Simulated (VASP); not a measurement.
# Gap, carriers and strain in CdCl2 (R-3m), part 3 of 11

Aim: the gap of CdCl2, the masses at its band edges and their response to strain. The start is a cell from a database of measured crystal structures.

VASP 6.6.1, plane waves and PAW; the level of theory is named at each step.

So far, least gap on mesh and path (eV): step 3 (bands on a dense mesh) 3.39.

The database entry behind the starting cell has ideal inner coordinates that were not refined, so it need not match the best structure at ambient conditions.

## (5) Bands with spin-orbit coupling

This step: PBEsol, spin-orbit coupling; plane waves and PAW (Cd, Cl) (VASP 6.6.1).

Spin-orbit coupling can split and shift the band edges, more so for heavy elements, so the bands are solved again with spinors.

The input, INCAR:

```
SYSTEM = CdCl2
PREC = Accurate
ENCUT = 400
EDIFF = 1E-06
NELM = 100
ISMEAR = 0
SIGMA = 0.02
LREAL = .FALSE.
ALGO = Normal
GGA = PS
LNONCOLLINEAR = .TRUE.
MAGMOM = 0 0 0 0 0 0 0 0 0
NBANDS = 38
GGA_COMPAT = .FALSE.
LASPH = .TRUE.
LSORBIT = .TRUE.
LORBIT = 11
LWAVE = .FALSE.
LCHARG = .FALSE.
KPAR = 4
ISIF = 2
```

The input, POSCAR:

```
CdCl2
1.0
    1.9250000420      1.1113992930      5.8200000000
   -1.9250000420      1.1113992930      5.8200000000
    0.0000000000     -2.2227985850      5.8200000000
Cd Cl
1 2
Direct
    0.0000000000      0.0000000000      0.0000000000
    0.2525217022      0.2525217022      0.2525217022
    0.7474782978      0.7474782978      0.7474782978
```

The input, KPOINTS:

```
Automatic mesh
0
Gamma
8 8 8
0 0 0
```

The input, KPOINTS_OPT:

```
Line mode
16
Line-mode
Reciprocal
  0.00000000   0.00000000   0.00000000 GAMMA
  0.50000000   0.00000000   0.00000000 L

  0.50000000   0.00000000   0.00000000 L
  0.50000000   0.19097768  -0.19097768 B1

  0.80902232   0.50000000   0.19097768 B
  0.50000000   0.50000000   0.50000000 Z

  0.50000000   0.50000000   0.50000000 Z
  0.00000000   0.00000000   0.00000000 GAMMA

  0.00000000   0.00000000   0.00000000 GAMMA
  0.34548884   0.00000000  -0.34548884 X

  0.65451116   0.34548884   0.00000000 Q
  0.50000000   0.50000000   0.00000000 F

  0.50000000   0.50000000   0.00000000 F
  0.65451116   0.65451116   0.19097768 P1

  0.65451116   0.65451116   0.19097768 P1
  0.50000000   0.50000000   0.50000000 Z

  0.50000000   0.00000000   0.00000000 L
  0.80902232   0.34548884   0.34548884 P
```

The projector-augmented-wave data sets are Cd and Cl (PBE family, release 64).

Run with:

```console
mpirun -np 4 vasp_ncl
```

What it wrote:

```text
[... set-up lines as in an earlier step ...]
 entering main loop
       N       E                     dE             d eps       ncg     rms          rms(c)
DAV:   1     0.168790898665E+03    0.16879E+03   -0.10914E+04  5004   0.101E+03
DAV:   2     0.286632059827E+01   -0.16592E+03   -0.15995E+03  5916   0.277E+02
DAV:   3    -0.885891136541E+01   -0.11725E+02   -0.11664E+02  5868   0.754E+01
DAV:   4    -0.900099448351E+01   -0.14208E+00   -0.14195E+00  6070   0.865E+00
DAV:   5    -0.900350744555E+01   -0.25130E-02   -0.25128E-02  5928   0.115E+00    0.844E+00
DAV:   6    -0.848197143601E+01    0.52154E+00   -0.67569E-01  6054   0.142E+01    0.690E+00
DAV:   7    -0.844998654058E+01    0.31985E-01   -0.34440E-01  5616   0.464E+00    0.318E+00
DAV:   8    -0.844744980678E+01    0.25367E-02   -0.80149E-02  5496   0.353E+00    0.763E-01
DAV:   9    -0.844569036911E+01    0.17594E-02   -0.40258E-03  5648   0.982E-01    0.273E-01
DAV:  10    -0.844562463793E+01    0.65731E-04   -0.23467E-03  5836   0.591E-01    0.109E-01
DAV:  11    -0.844564201470E+01   -0.17377E-04   -0.51457E-04  5412   0.289E-01    0.660E-02
DAV:  12    -0.844565487096E+01   -0.12856E-04   -0.31527E-05  5650   0.546E-02    0.101E-02
DAV:  13    -0.844565852063E+01   -0.36497E-05   -0.71247E-06  5508   0.265E-02    0.405E-03
DAV:  14    -0.844565884930E+01   -0.32867E-06   -0.29180E-07  4074   0.549E-03
   1 F= -.84456588E+01 E0= -.84456588E+01  d E =-.120192E-17  mag=    -0.0000    -0.0000     0.0000
 Start KPOINTS_OPT (optional k-point list driver)
k-point batch [1-65\144]
       N       E                     dE             ncg
DAV:   1     0.254148058158E+04   -0.23201E+05     5036
DAV:   2    -0.839837013768E+04   -0.10940E+05     5952
DAV:   3    -0.913810665167E+04   -0.73974E+03     5780
DAV:   4    -0.914705970134E+04   -0.89530E+01     6184
DAV:   5    -0.914721782802E+04   -0.15813E+00     5890
DAV:   6    -0.914722182656E+04   -0.39985E-02     6148
DAV:   7    -0.914722194267E+04   -0.11611E-03     5972
DAV:   8    -0.914722194592E+04   -0.32521E-05     4796
DAV:   9    -0.914722194627E+04   -0.35003E-06     3570
[...]
k-point batch [131-144\144]
       N       E                     dE             ncg
DAV:   1     0.331843215078E+05   -0.95875E+04     1080
DAV:   2     0.309491647712E+05   -0.22352E+04     1278
DAV:   3     0.307970042297E+05   -0.15216E+03     1222
DAV:   4     0.307951371435E+05   -0.18671E+01     1364
DAV:   5     0.307951041700E+05   -0.32973E-01     1284
DAV:   6     0.307951033614E+05   -0.80859E-03     1310
DAV:   7     0.307951033390E+05   -0.22399E-04     1286
DAV:   8     0.307951033385E+05   -0.56404E-06      964
```

The job ended after 3.4 min (4 MPI ranks of AMD EPYC 9R45, shared host; peak memory 2.7 GiB).

OUTCAR, selected parts (step 5):

```text
   k-points           NKPTS =     65   k-points in BZ     NKDIM =     65   number of bands    NBANDS=     38

   NELECT =      26.0000    total number of electrons

 E-fermi :  -0.2280

 k-point     1 :       0.0000    0.0000    0.0000
  band No.  band energies     occupation
    ...
     22      -0.5852      1.00000
     23      -0.5531      1.00000
     24      -0.5531      1.00000
     25      -0.5431      1.00000
     26      -0.5431      1.00000
     27       3.0414      0.00000
     28       3.0414      0.00000
     29       5.6066      0.00000
     30       5.6066      0.00000
     31       8.4155      0.00000
    ...

  Total       -0.1925004     -0.1925004      0.1058636      0.0000000      0.0000000      0.0000000
  in kB       -4.1282613     -4.1282613      2.2702936      0.0000000      0.0000000      0.0000000
  external PRESSURE =      -1.9954097 kB  Pullay stress =       0.0000000 kB

 POSITION                                       TOTAL-FORCE (eV/Angst)
 -----------------------------------------------------------------------------------
      0.00000      0.00000      0.00000         0.000000     -0.000000     -0.000000
      0.00000      0.00000      4.40903         0.000000      0.000000      0.002164
      0.00000      0.00000     13.05097         0.000000     -0.000000     -0.002164
 -----------------------------------------------------------------------------------
    total drift:                               -0.000000     -0.000000      0.000000

  FREE ENERGIE OF THE ION-ELECTRON SYSTEM (eV)
  ---------------------------------------------------
  free  energy   TOTEN  =        -8.4456588493 eV

  energy  without entropy=       -8.4456588493  energy(sigma->0) =       -8.44565885

 Spin-Orbit-Coupling matrix elements
 Ion:    1  E_soc:     -0.0513385
 Ion:    2  E_soc:     -0.0034159
 Ion:    3  E_soc:     -0.0034159

 magnetization (x)
# of ion       s       p       d       tot
------------------------------------------
    1       -0.000  -0.000   0.000  -0.000
    2        0.000   0.000   0.000   0.000
    3        0.000   0.000   0.000   0.000
--------------------------------------------------
tot         -0.000  -0.000   0.000  -0.000

 magnetization (y)
# of ion       s       p       d       tot
------------------------------------------
    1        0.000   0.000  -0.000  -0.000
    2        0.000   0.000   0.000   0.000
    3        0.000   0.000   0.000   0.000
--------------------------------------------------
tot          0.000   0.000  -0.000  -0.000

 magnetization (z)
# of ion       s       p       d       tot
------------------------------------------
    1        0.000   0.000   0.000   0.000
    2        0.000   0.000   0.000   0.000
    3        0.000   0.000   0.000   0.000
--------------------------------------------------
tot          0.000   0.000   0.000   0.000

[... 7 parts as in an earlier step ...]

[... 9 further parts left out ...]
```

LASPH is on here and off in the session's scalar semilocal runs, so a comparison with those holds both changes.

Numbers from this step:

- SCF cycles: 14
- bands: 38
- free energy (TOTEN): -8.446 eV
- Fermi energy: -0.228 eV
- pressure: -0.1995 GPa
- least gap on mesh and path: 3.382 eV
- least direct gap on mesh and path: 3.584 eV
- least direct gap at k: 0, 0, 0

The spin moment in the PAW sphere vanishes on all atoms.

On-site spin-orbit energy by atom:

```
atom  on-site spin-orbit energy (eV)
 Cd1                         -0.0513
 Cl2                         -0.0034
 Cl3                         -0.0034
```

The electronic bands at the labelled points (eV, zero at the valence-band top; v1 is the highest filled band, c1 the lowest empty one):

```
          point     v4     v3     v2     v1    c1    c2    c3    c4
              Γ  -0.21  -0.21  -0.20  -0.20  3.38  3.38  5.95  5.95
0.53 of the way  -0.33  -0.33  -0.28  -0.28  4.83  4.83  7.10  7.10
              L  -0.65  -0.65  -0.33  -0.33  4.95  4.95  7.27  7.27
0.53 of the way  -0.50  -0.50  -0.45  -0.45  5.27  5.27  8.20  8.20
             B1  -0.46  -0.46  -0.34  -0.34  5.23  5.23  8.04  8.04
      jump to B  -0.46  -0.46  -0.34  -0.34  5.23  5.23  8.04  8.04
0.53 of the way  -0.68  -0.68  -0.22  -0.22  4.96  4.96  7.52  7.52
              Z  -0.14  -0.14  -0.10  -0.10  4.49  4.49  6.01  6.01
0.47 of the way  -0.18  -0.18  -0.14  -0.14  3.99  3.99  6.00  6.00
              Γ  -0.21  -0.21  -0.20  -0.20  3.38  3.38  5.95  5.95
0.47 of the way  -0.64  -0.64  -0.04  -0.04  4.93  4.93  7.44  7.44
              X  -0.46  -0.46  -0.36  -0.36  5.25  5.25  8.18  8.18
      jump to Q  -0.46  -0.46  -0.36  -0.36  5.25  5.25  8.18  8.18
0.53 of the way  -0.34  -0.34  -0.11  -0.11  4.74  4.74  7.05  7.05
              F  -0.10  -0.10   0.00   0.00  4.41  4.41  6.50  6.50
0.47 of the way  -0.12  -0.12  -0.05  -0.05  4.44  4.44  6.56  6.56
             P1  -0.23  -0.23  -0.14  -0.14  4.54  4.54  6.77  6.77
0.47 of the way  -0.71  -0.71  -0.13  -0.13  4.88  4.88  7.18  7.18
              Z  -0.14  -0.14  -0.10  -0.10  4.49  4.49  6.01  6.01
      jump to L  -0.65  -0.65  -0.33  -0.33  4.95  4.95  7.27  7.27
0.47 of the way  -0.53  -0.53  -0.27  -0.27  4.82  4.82  7.15  7.15
              P  -0.23  -0.23  -0.14  -0.14  4.54  4.54  6.77  6.77
```

Of the projections kept (Cd, Cl), the largest for each band there; the rest of the weight can lie on other orbitals:

```
point       v4       v3       v2       v1       c1       c2       c3       c4
    Γ  Cl 0.99  Cl 0.99  Cl 0.86  Cl 0.86  Cd 0.51  Cd 0.51  Cd 0.72  Cd 0.72
    L  Cl 0.87  Cl 0.87  Cl 0.87  Cl 0.87  Cd 0.61  Cd 0.61  Cd 0.57  Cd 0.57
   B1  Cl 0.90  Cl 0.90  Cl 0.89  Cl 0.89  Cd 0.57  Cd 0.57  Cd 0.58  Cd 0.58
    B  Cl 0.90  Cl 0.90  Cl 0.89  Cl 0.89  Cd 0.57  Cd 0.57  Cd 0.58  Cd 0.58
    Z  Cl 0.85  Cl 0.85  Cl 0.86  Cl 0.86  Cl 0.55  Cl 0.55  Cd 0.58  Cd 0.58
    Γ  Cl 0.99  Cl 0.99  Cl 0.86  Cl 0.86  Cd 0.51  Cd 0.51  Cd 0.72  Cd 0.72
```

## (6) Effective masses with spin-orbit coupling

The masses are taken again with the coupling, at the edges of the step before.

Changes to INCAR since step 5:

```diff
@@ -3,3 +3,3 @@
 ENCUT = 400
-EDIFF = 1E-06
+EDIFF = 1E-08
 NELM = 100
@@ -20,2 +20 @@
 KPAR = 4
-ISIF = 2
```

POSCAR is that of step 5.

KPOINTS is that of step 5.

The input, KPOINTS_OPT:

```
points round the band edges
26
Reciprocal
  0.5000000000   0.5000000000   0.0000000000 1
  0.0000000000   0.0000000000   0.0000000000 1
  0.4975490138   0.5024509862  -0.0000000000 1
  0.5024509862   0.4975490138   0.0000000000 1
  0.4985849225   0.4985849225   0.0028301551 1
  0.5014150775   0.5014150775  -0.0028301551 1
  0.4925897458   0.4925897458  -0.0074102542 1
  0.5074102542   0.5074102542   0.0074102542 1
  0.4908088018   0.5091911982  -0.0000000000 1
  0.5091911982   0.4908088018   0.0000000000 1
  0.4946934593   0.4946934593   0.0106130815 1
  0.5053065407   0.5053065407  -0.0106130815 1
  0.4722115469   0.4722115469  -0.0277884531 1
  0.5277884531   0.5277884531   0.0277884531 1
 -0.0024509862   0.0024509862  -0.0000000000 1
  0.0024509862  -0.0024509862   0.0000000000 1
 -0.0014150775  -0.0014150775   0.0028301551 1
  0.0014150775   0.0014150775  -0.0028301551 1
 -0.0074102542  -0.0074102542  -0.0074102542 1
  0.0074102542   0.0074102542   0.0074102542 1
 -0.0091911982   0.0091911982  -0.0000000000 1
  0.0091911982  -0.0091911982   0.0000000000 1
 -0.0053065407  -0.0053065407   0.0106130815 1
  0.0053065407   0.0053065407  -0.0106130815 1
 -0.0277884531  -0.0277884531  -0.0277884531 1
  0.0277884531   0.0277884531   0.0277884531 1
```

Run with:

```console
mpirun -np 4 vasp_ncl
```

What it wrote:

```text
[... set-up lines as in an earlier step ...]
 entering main loop
       N       E                     dE             d eps       ncg     rms          rms(c)
[... 13 cycles as in an earlier step ...]
DAV:  14    -0.844565885163E+01   -0.33100E-06   -0.31527E-07  5794   0.549E-03    0.177E-03
DAV:  15    -0.844565901353E+01   -0.16191E-06   -0.23954E-07  5168   0.306E-03    0.949E-04
DAV:  16    -0.844565903931E+01   -0.25775E-07   -0.17517E-08  5520   0.107E-03    0.507E-04
DAV:  17    -0.844565905477E+01   -0.15466E-07   -0.13279E-08  4330   0.816E-04    0.298E-04
DAV:  18    -0.844565905860E+01   -0.38262E-08   -0.24677E-09  3886   0.368E-04
   1 F= -.84456591E+01 E0= -.84456591E+01  d E =-.256084E-17  mag=     0.0000    -0.0000    -0.0000
 Start KPOINTS_OPT (optional k-point list driver)
k-point batch [1-26\26]
       N       E                     dE             ncg
DAV:   1     0.158269268239E+04   -0.85809E+04     1984
DAV:   2    -0.282826560482E+04   -0.44110E+04     2394
DAV:   3    -0.313433104439E+04   -0.30607E+03     2270
DAV:   4    -0.313795133090E+04   -0.36203E+01     2378
DAV:   5    -0.313801635814E+04   -0.65027E-01     2328
DAV:   6    -0.313801799036E+04   -0.16322E-02     2418
DAV:   7    -0.313801803816E+04   -0.47808E-04     2354
DAV:   8    -0.313801803968E+04   -0.15117E-05     2404
DAV:   9    -0.313801803973E+04   -0.50190E-07     2254
DAV:  10    -0.313801803973E+04   -0.41518E-09     1514
```

It took 2.4 min on 4 MPI ranks; peak memory 2.6 GiB; 9.4 min of CPU time.

OUTCAR, selected parts (step 6):

```text
   NELECT =      26.0000    total number of electrons

 E-fermi :  -0.2295

 k-point     1 :       0.0000    0.0000    0.0000
  band No.  band energies     occupation
    ...
     22      -0.5853      1.00000
     23      -0.5532      1.00000
     24      -0.5532      1.00000
     25      -0.5432      1.00000
     26      -0.5432      1.00000
     27       3.0413      0.00000
     28       3.0413      0.00000
     29       5.6067      0.00000
     30       5.6067      0.00000
     31       8.4154      0.00000
    ...

  Total       -0.1905256     -0.1905256      0.1082866      0.0000000      0.0000000      0.0000000
  in kB       -4.0859108     -4.0859108      2.3222566      0.0000000      0.0000000      0.0000000
  external PRESSURE =      -1.9498550 kB  Pullay stress =       0.0000000 kB

 POSITION                                       TOTAL-FORCE (eV/Angst)
 -----------------------------------------------------------------------------------
      0.00000      0.00000      0.00000         0.000000     -0.000000     -0.000000
      0.00000      0.00000      4.40903         0.000000      0.000000      0.002245
      0.00000      0.00000     13.05097         0.000000     -0.000000     -0.002245
 -----------------------------------------------------------------------------------
    total drift:                               -0.000000     -0.000000      0.000000

  FREE ENERGIE OF THE ION-ELECTRON SYSTEM (eV)
  ---------------------------------------------------
  free  energy   TOTEN  =        -8.4456590586 eV

  energy  without entropy=       -8.4456590586  energy(sigma->0) =       -8.44565906

 Spin-Orbit-Coupling matrix elements
 Ion:    1  E_soc:     -0.0513384
 Ion:    2  E_soc:     -0.0034159
 Ion:    3  E_soc:     -0.0034159

 magnetization (x)
# of ion       s       p       d       tot
------------------------------------------
    1        0.000   0.000  -0.000  -0.000
    2        0.000   0.000   0.000   0.000
    3        0.000   0.000   0.000   0.000
--------------------------------------------------
tot          0.000   0.000  -0.000  -0.000

 magnetization (y)
# of ion       s       p       d       tot
------------------------------------------
    1        0.000   0.000   0.000   0.000
    2        0.000   0.000   0.000   0.000
    3        0.000   0.000   0.000   0.000
--------------------------------------------------
tot          0.000   0.000   0.000   0.000

[... 10 parts as in an earlier step ...]

[... 8 further parts left out ...]
```

This step gave:

* SCF cycles: 18
* Fermi energy: -0.2295 eV
* pressure: -0.1950 GPa

The spin moment in the PAW sphere vanishes on all atoms.

On-site spin-orbit energy by atom:

```
atom  on-site spin-orbit energy (eV)
 Cd1                         -0.0513
 Cl2                         -0.0034
 Cl3                         -0.0034
```

Central differences; holes have negative curvature. Effective masses along the Cartesian axes:

```
edge  band from the gap  direction  step (Å⁻¹)  mass (electron masses)
 VBM                 -1          x       0.008                  -1.622
 VBM                 -2          x       0.008                  -1.622
 VBM                 -1          y       0.008                  -2.295
 VBM                 -2          y       0.008                  -2.295
 VBM                 -1          z       0.008                 -0.8165
 VBM                 -2          z       0.008                 -0.8165
 VBM                 -1          x        0.03                  -1.714
 VBM                 -2          x        0.03                  -1.714
 VBM                 -1          y        0.03                  -2.292
 VBM                 -2          y        0.03                  -2.292
 VBM                 -1          z        0.03                 -0.8176
 VBM                 -2          z        0.03                 -0.8176
 CBM                  1          x       0.008                  0.3412
 CBM                  2          x       0.008                  0.3412
 CBM                  1          y       0.008                  0.3408
 CBM                  2          y       0.008                  0.3408
 CBM                  1          z       0.008                  0.3947
 CBM                  2          z       0.008                  0.3947
 CBM                  1          x        0.03                  0.3427
 CBM                  2          x        0.03                  0.3427
 CBM                  1          y        0.03                  0.3427
 CBM                  2          y        0.03                  0.3427
 CBM                  1          z        0.03                  0.3953
 CBM                  2          z        0.03                  0.3953
```

(Continued in part 4 of 11.)

[Lines on the potential files, build, host, timing and source positions are cut from VASP's logs without a mark.]

[Logs are printed without paths, hosts, clocks, repeated set-up lines and the standing remarks that a program may print on its own settings, such as how far it seeks lower states.]

[Hosts, paths, dates, database ids (printed as entryN), source tags and the programs' standing remarks are cut or masked in the printed files.]

[In band tables of VASP the shares of atoms and orbitals are scaled to a sum of 1 inside the atoms' spheres.]

[Gaps and slopes under strain along one axis are those of the sampled path and mesh points; where strain splits equal valleys, another of them can be the edge.]
